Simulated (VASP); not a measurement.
# The defect H_F in BaF2 (Fm-3m), part 7 of 11

Aim: the formation energy and local structure of the defect H_F in BaF2 (Fm-3m). The start is a computed cell from the Materials Project.

VASP 6.6.1, plane waves and PAW; the level of theory is named at each step.

So far. Step 7 (Reference Ba): The run ended after 5 ionic steps, 0.011 eV below its first step, once forces and stress met EDIFFG = -0.02. Step 7 (Reference Ba): Energy at zero smearing: -2.15459 eV.

## (8) The defect cell, charge 0

This step: PBEsol; plane waves and PAW (Ba_sv, F, H) (VASP 6.6.1).

System of this step: Ba18HF35 (H_F). The cell holds 54 atoms: 18 Ba, 35 F and 1 H. Cell: a = 8.738 Å, b = 13.107 Å, c = 13.107 Å, α = 60.0°, β = 60.0°, γ = 60.0°. It derives from BaF2 (BaF2 (Fm-3m)). Nearest the centre at fractional (0.625, 0.417, 0.417): H54 at 0.03 Å, Ba14 at 2.63 Å, Ba17 at 2.65 Å, Ba15 at 2.67 Å, Ba5 at 2.70 Å, F38 at 3.05 Å, F40 at 3.07 Å, F26 at 3.08 Å.

Atoms within 3.3 Å of the defect's centre start slightly displaced, with symmetry off, so that a distortion can develop. The atoms relax at the host's fixed cell.

Input file INCAR:

```
SYSTEM = Ba18HF35
PREC = Normal
ENCUT = 400
EDIFF = 1E-05
NELM = 120
ISMEAR = 0
SIGMA = 0.05
LREAL = Auto
ALGO = Fast
GGA = PS
LORBIT = 11
LWAVE = True
LCHARG = .TRUE.
NCORE = 4
IBRION = 2
NSW = 50
ISIF = 2
EDIFFG = -0.03
POTIM = 0.4
MAXMIX = 40
ISYM = 0
```

Input file POSCAR:

```
Ba18HF35
1.0
    0.0000000000      6.1787011194      6.1787011194
    9.2680516791      0.0000000000      9.2680516791
    9.2680516791      9.2680516791      0.0000000000
Ba F H
18 35 1
Direct
    0.0000000000      0.0000000000      0.0000000000
    0.0000000000      0.0000000000      0.3333333300
    0.0000000000      0.0000000000      0.6666666700
    0.0000000000      0.3333333300      0.0000000000
    0.0031758900      0.3337537500      0.3307965300
    0.0000000000      0.3333333300      0.6666666700
    0.0000000000      0.6666666700      0.0000000000
    0.0000000000      0.6666666700      0.3333333300
    0.0000000000      0.6666666700      0.6666666700
    0.5000000000      0.0000000000      0.0000000000
    0.5000000000      0.0000000000      0.3333333300
    0.5000000000      0.0000000000      0.6666666700
    0.5000000000      0.3333333300      0.0000000000
    0.5031135300      0.3350282300      0.3339887500
    0.5027011600      0.3296922100      0.6657024800
    0.5000000000      0.6666666700      0.0000000000
    0.4937366400      0.6646867900      0.3363471300
    0.5000000000      0.6666666700      0.6666666700
    0.1250000000      0.0833333300      0.0833333300
    0.3750000000      0.2500000000      0.2500000000
    0.1250000000      0.0833333300      0.4166666700
    0.3746885500      0.2491838000      0.5817792400
    0.1250000000      0.0833333300      0.7500000000
    0.3750000000      0.2500000000      0.9166666700
    0.1250000000      0.4166666700      0.0833333300
    0.3750708600      0.5844364100      0.2506476000
    0.1250000000      0.4166666700      0.4166666700
    0.3742714300      0.5846750700      0.5863481000
    0.1250000000      0.4166666700      0.7500000000
    0.3750000000      0.5833333300      0.9166666700
    0.1250000000      0.7500000000      0.0833333300
    0.3750000000      0.9166666700      0.2500000000
    0.1250000000      0.7500000000      0.4166666700
    0.3750000000      0.9166666700      0.5833333300
    0.1250000000      0.7500000000      0.7500000000
    0.3750000000      0.9166666700      0.9166666700
    0.6250000000      0.0833333300      0.0833333300
    0.8741258900      0.2560502600      0.2481401400
    0.6250000000      0.0833333300      0.4166666700
    0.8699315600      0.2490375300      0.5848169800
    0.6250000000      0.0833333300      0.7500000000
    0.8750000000      0.2500000000      0.9166666700
    0.6250000000      0.4166666700      0.0833333300
    0.8749233800      0.5879840300      0.2475962900
    0.8750000000      0.5833333300      0.5833333300
    0.6250000000      0.4166666700      0.7500000000
    0.8750000000      0.5833333300      0.9166666700
    0.6250000000      0.7500000000      0.0833333300
    0.8750000000      0.9166666700      0.2500000000
    0.6250000000      0.7500000000      0.4166666700
    0.8750000000      0.9166666700      0.5833333300
    0.6250000000      0.7500000000      0.7500000000
    0.8750000000      0.9166666700      0.9166666700
    0.6253206600      0.4166975800      0.4191851100
```

Input file KPOINTS:

```
Automatic mesh
0
Gamma
2 1 1
0 0 0
```

The projector-augmented-wave data sets are Ba_sv, F and H (PBE family, release 64).

The run is started by

```
> mpirun -np 4 vasp_std
```

Log:

```text
[banner, memory and clock lines left out]
running    4 mpi-ranks, on    1 nodes
 distrk:  each k-point on    4 cores,    1 groups
 distr:  one band on    4 cores,    1 groups

 POSCAR found type information on POSCAR BaF H
 POSCAR found :  3 types and      54 ions
 [... a notice as in an earlier step ...]

 LDA part: xc-table for (Slater+PW92), standard interpolation
 POSCAR, INCAR and KPOINTS ok, starting setup
 FFT: planning ... GRIDC
 FFT: planning ... GRID_SOFT
 FFT: planning ... GRID
 WAVECAR not read
 entering main loop
       N       E                     dE             d eps       ncg     rms          rms(c)
DAV:   1     0.315018271583E+04    0.31502E+04   -0.19350E+05  1020   0.127E+03
DAV:   2    -0.571107116617E+02   -0.32073E+04   -0.31209E+04  1233   0.327E+02
DAV:   3    -0.326546620070E+03   -0.26944E+03   -0.26809E+03  1208   0.994E+01
DAV:   4    -0.339740743100E+03   -0.13194E+02   -0.13185E+02  1432   0.182E+01
DAV:   5    -0.340012041645E+03   -0.27130E+00   -0.27127E+00  1464   0.287E+00    0.325E+01
RMM:   6    -0.313551007521E+03    0.26461E+02   -0.10998E+02  1020   0.169E+01    0.174E+01
RMM:   7    -0.313915109119E+03   -0.36410E+00   -0.16010E+01  1126   0.450E+00    0.110E+01
RMM:   8    -0.314036358477E+03   -0.12125E+00   -0.31332E+00  1078   0.384E+00    0.170E+00
RMM:   9    -0.314157378945E+03   -0.12102E+00   -0.12129E+00  1259   0.129E+00    0.902E-01
RMM:  10    -0.314247634171E+03   -0.90255E-01   -0.19400E-01  1285   0.586E-01    0.459E-01
RMM:  11    -0.314286680051E+03   -0.39046E-01   -0.97667E-02  1313   0.418E-01    0.136E-01
RMM:  12    -0.314293744745E+03   -0.70647E-02   -0.56907E-02  1471   0.198E-01    0.113E-01
RMM:  13    -0.314295721455E+03   -0.19767E-02   -0.11260E-02  1467   0.124E-01    0.593E-02
RMM:  14    -0.314296495390E+03   -0.77394E-03   -0.75688E-03  1441   0.831E-02    0.397E-02
RMM:  15    -0.314296750641E+03   -0.25525E-03   -0.30294E-03  1531   0.607E-02    0.323E-02
RMM:  16    -0.314296866303E+03   -0.11566E-03   -0.15477E-03  1375   0.423E-02    0.159E-02
RMM:  17    -0.314296941919E+03   -0.75616E-04   -0.84057E-04  1210   0.267E-02    0.137E-02
RMM:  18    -0.314296975825E+03   -0.33906E-04   -0.36644E-04  1188   0.175E-02    0.647E-03
RMM:  19    -0.314296997270E+03   -0.21445E-04   -0.19431E-04  1151   0.143E-02    0.154E-02
RMM:  20    -0.314297002114E+03   -0.48440E-05   -0.87304E-05  1090   0.105E-02
   1 F= -.31429700E+03 E0= -.31429700E+03  d E =-.314297E+03
 curvature:   0.00 expect dE= 0.000E+00 dE for cont linesearch  0.000E+00
 trial: gam= 0.00000 g(F)=  0.323E-01 g(S)=  0.000E+00 ort = 0.000E+00 (trialstep = 0.100E+01)
 search vector abs. value=  0.323E-01
 bond charge predicted
       N       E                     dE             d eps       ncg     rms          rms(c)
DAV:   1    -0.314314504246E+03   -0.17507E-01   -0.37757E+00  1176   0.438E+00    0.344E-01
RMM:   2    -0.314324015350E+03   -0.95111E-02   -0.10865E-01  1021   0.684E-01    0.277E-01
RMM:   3    -0.314324575803E+03   -0.56045E-03   -0.12155E-02  1090   0.194E-01    0.230E-01
RMM:   4    -0.314324376633E+03    0.19917E-03   -0.19509E-02  1055   0.249E-01    0.207E-01
RMM:   5    -0.314323703922E+03    0.67271E-03   -0.27165E-03  1073   0.106E-01    0.909E-02
RMM:   6    -0.314323642175E+03    0.61747E-04   -0.14180E-03  1246   0.663E-02    0.146E-02
RMM:   7    -0.314323701037E+03   -0.58861E-04   -0.62972E-04  1189   0.403E-02    0.675E-02
RMM:   8    -0.314323662615E+03    0.38422E-04   -0.18848E-04  1033   0.270E-02    0.204E-02
RMM:   9    -0.314323667651E+03   -0.50357E-05   -0.64307E-05   894   0.109E-02
   2 F= -.31432367E+03 E0= -.31432367E+03  d E =-.266655E-01
[...]
3 F= -.31434341E+03 E0= -.31434341E+03  d E =-.464074E-01
[...]
4 F= -.31434967E+03 E0= -.31434967E+03  d E =-.626181E-02
[...]
5 F= -.31435302E+03 E0= -.31435302E+03  d E =-.961084E-02
[...]
6 F= -.31435383E+03 E0= -.31435383E+03  d E =-.104230E-01
[...]
7 F= -.31435552E+03 E0= -.31435552E+03  d E =-.168480E-02
[...]
8 F= -.31435612E+03 E0= -.31435612E+03  d E =-.229210E-02
 curvature:  -2.38 expect dE=-0.908E-03 dE for cont linesearch -0.600E-06
 trial: gam= 0.26551 g(F)=  0.381E-03 g(S)=  0.000E+00 ort = 0.196E-04 (trialstep = 0.224E+01)
 search vector abs. value=  0.499E-03
 bond charge predicted
       N       E                     dE             d eps       ncg     rms          rms(c)
DAV:   1    -0.314355882171E+03    0.23668E-03   -0.46837E-01  1112   0.161E+00    0.987E-02
RMM:   2    -0.314356839000E+03   -0.95683E-03   -0.10118E-02  1022   0.226E-01    0.621E-02
RMM:   3    -0.314356839443E+03   -0.44244E-06   -0.83362E-04  1084   0.590E-02    0.546E-02
RMM:   4    -0.314356819168E+03    0.20274E-04   -0.35420E-04  1189   0.292E-02    0.358E-02
RMM:   5    -0.314356815604E+03    0.35647E-05   -0.98664E-05  1039   0.130E-02
   9 F= -.31435682E+03 E0= -.31435682E+03  d E =-.690949E-03
 trial-energy change:   -0.000691  1 .order   -0.000671   -0.000866   -0.000476
 step:   4.9797(harm=  4.9797)  dis= 0.00447  next Energy=  -314.357086 (dE=-0.961E-03)
 reached required accuracy - stopping structural energy minimisation
 writing wavefunctions
```

The job ended after 14 min (4 MPI ranks of Intel Xeon Platinum 8488C (Sapphire Rapids), shared host; peak memory 1.1 GiB).

Parts of OUTCAR (step 8):

```text
   k-points           NKPTS =      2   k-points in BZ     NKDIM =      2   number of bands    NBANDS=    255

   NELECT =     426.0000    total number of electrons

 E-fermi :   0.5820

 k-point     1 :       0.0000    0.0000    0.0000
  band No.  band energies     occupation
    ...
    209      -2.2836      2.00000
    210      -2.2827      2.00000
    211      -2.2575      2.00000
    212      -2.2513      2.00000
    213       0.2710      2.00000
    214       4.5871      0.00000
    215       5.0338      0.00000
    216       5.0533      0.00000
    217       5.1105      0.00000
    218       5.2302      0.00000
    ...

  Total      -38.9400156    -39.0051673    -39.0000846      0.3464988     -0.0878112      0.3610129
  in kB      -58.7763519    -58.8746923    -58.8670204      0.5230079     -0.1325429      0.5449155
  external PRESSURE =     -58.8393549 kB  Pullay stress =       0.0000000 kB

 POSITION                                       TOTAL-FORCE (eV/Angst)
 -----------------------------------------------------------------------------------
      9.26888     15.44588      6.17968        -0.001830      0.001649      0.000925
      3.09754      9.26367      6.18465        -0.001071      0.002997     -0.005113
      6.17784     12.35433      6.17841         0.001668     -0.000734      0.005495
      3.09369      6.17813      9.26916        -0.001122     -0.000553     -0.002821
      6.17641      3.09377      3.10156        -0.007622      0.011522      0.005424
      9.26456     12.35428      9.26715         0.002355     -0.002281      0.006002
     15.44827     15.44583     12.35807         0.006598      0.003585     -0.004566
      9.27283      9.26928     12.36042        -0.011276     -0.006201     -0.014873
     12.35656      6.17821      6.17854         0.003364      0.004961     -0.000657
      9.26920      3.09067     12.35531        -0.000378     -0.003232     -0.000334
      3.08947      6.17956      3.09173         0.006203      0.001717      0.001893
      6.17732      9.26696      3.08971         0.002766     -0.001511      0.002197
     12.35548     12.35853      6.18083         0.002116      0.002791      0.000375
      6.17547      6.17381      6.17845         0.001624     -0.001644     -0.009494
      9.27660      9.27508      6.16627        -0.009469      0.007640      0.005287
      6.18100      3.09139      9.26754         0.000757     -0.000401      0.003314
      9.28272      6.17252      9.27490        -0.006394      0.000633     -0.000419
     12.35864      9.27077      9.26709        -0.007068     -0.008994     -0.002114
      1.54955      1.54333      1.54478        -0.001971     -0.004066     -0.001691
      4.62260      4.63797      4.64004        -0.001929     -0.008527     -0.004002
      4.63601      4.63329      1.55078         0.000863      0.006685     -0.006123
      7.72066      7.72044      4.64049         0.004186      0.005555      0.004833
      7.72210      7.72108      1.54445        -0.000828      0.000752      0.001716
     10.81968     10.82161      4.62411         0.005255     -0.003660      0.002405
[...]
-----------------------------------------------------------------------------------
    total drift:                               -0.002970      0.001392      0.000932

  FREE ENERGIE OF THE ION-ELECTRON SYSTEM (eV)
  ---------------------------------------------------
  free  energy   TOTEN  =      -314.3568156038 eV

  energy  without entropy=     -314.3568156038  energy(sigma->0) =     -314.35681560

[... 5 parts as in an earlier step ...]

[... 5 further parts left out ...]
```

The steps of the relaxation:

| step | energy less that of the first step (eV) | largest force (eV/Å) |
| --- | --- | --- |
| 1 | 0.0000 | 0.4826 |
| 2 | -0.0267 | 0.3143 |
| 3 | -0.0464 | 0.1169 |
| 4 | -0.0527 | 0.0815 |
| 5 | -0.0560 | 0.0737 |
| 6 | -0.0568 | 0.0605 |
| 7 | -0.0585 | 0.0310 |
| 8 | -0.0591 | 0.0373 |
| 9 | -0.0598 | 0.0197 |

The atoms that moved most (Å):

| atom | dx | dy | dz | length |
| --- | --- | --- | --- | --- |
| Ba17 | 0.005 | 0.005 | 0.064 | 0.064 |
| F44 | -0.016 | 0.019 | -0.048 | 0.054 |
| Ba14 | -0.025 | -0.030 | -0.035 | 0.053 |
| Ba15 | 0.051 | -0.001 | 0.005 | 0.051 |
| F38 | -0.023 | 0.021 | -0.040 | 0.051 |
| F28 | -0.045 | -0.020 | -0.013 | 0.050 |
| F40 | -0.008 | 0.007 | 0.039 | 0.040 |
| F22 | 0.019 | 0.013 | 0.016 | 0.028 |

This step gave:

```yaml
electronic_cycles: 74
electrons: 426
free_energy_toten: -314.3568 eV
fermi_energy: 0.582 eV
```

Valence density in the bc plane at fractional x = 0.625, through the centre, with atoms of F and H within 0.45 Å of it. It is the smooth field of the valence electrons, not physical close to the nuclei.

Ten steps, logarithmic in the rise over the least value, from '0' (0.01 × 1e0 e/Å³) to '9' (9.74 × 1e0 e/Å³), each cell a mean:
```
4311111113454321111012455421111012445
4321000001344421000001234431000001234
2210000000122221000000012221000000012
2221000000001221000000001222100000001
3565310000012466410000002466520000001
3799741000012589852000001479963100001
2479853112221368973112221258975212222
3224442123443223443123443223443213444
4311110113454321111013455421111012445
4321000001344321000001244431000001234
2210000000112211000000012221000000012
2221000000001111000000001222100000001
3565310000001232210000002466520000001
3699841000001245421000001479963100001
2479863112221124432112221258975212222
3224442123443211221123443223443213444
4311111113454321000012455421111012445
4321000001344421000001234431000001234
2210000000122221000000012221000000012
2221000000001221000000001222100000001
3565310000012466420000002466520000001
3699841000012589852000001479963100001
2479853112221368973112221258975212222
3224442123443223443123443223443213444
```
Columns run along b (13.1 Å), rows up along c (13.1 Å). Atoms in or near the plane, at fractional coordinates: F at (0.08, 0.08), F at (0.08, 0.42), F at (0.08, 0.75), F at (0.42, 0.08), F at (0.42, 0.75), F at (0.75, 0.08), F at (0.75, 0.42), F at (0.75, 0.75), H at (0.42, 0.42).

The run ended after 9 ionic steps, 0.060 eV below its first step, once the forces on the free atoms met EDIFFG = -0.03.

The 4 first neighbours (Ba) lie 2.68 Å from the site in the perfect crystal and 2.69 Å on average from the atom on it after the relaxation (+0.4 %).

[end of part 7 of 11]

[Lines on the potential files, build, host, timing and source positions are cut from VASP's logs without a mark.]

[Logs are printed without paths, hosts, clocks, repeated set-up lines and the standing remarks that a program may print on its own settings, such as how far it seeks lower states.]

[Hosts, paths, dates, database ids (printed as entryN), source tags and the programs' standing remarks are cut or masked in the printed files.]

[In band tables of VASP the shares of atoms and orbitals are scaled to a sum of 1 inside the atoms' spheres.]

[Runs that stopped without an error message from VASP are left out.]
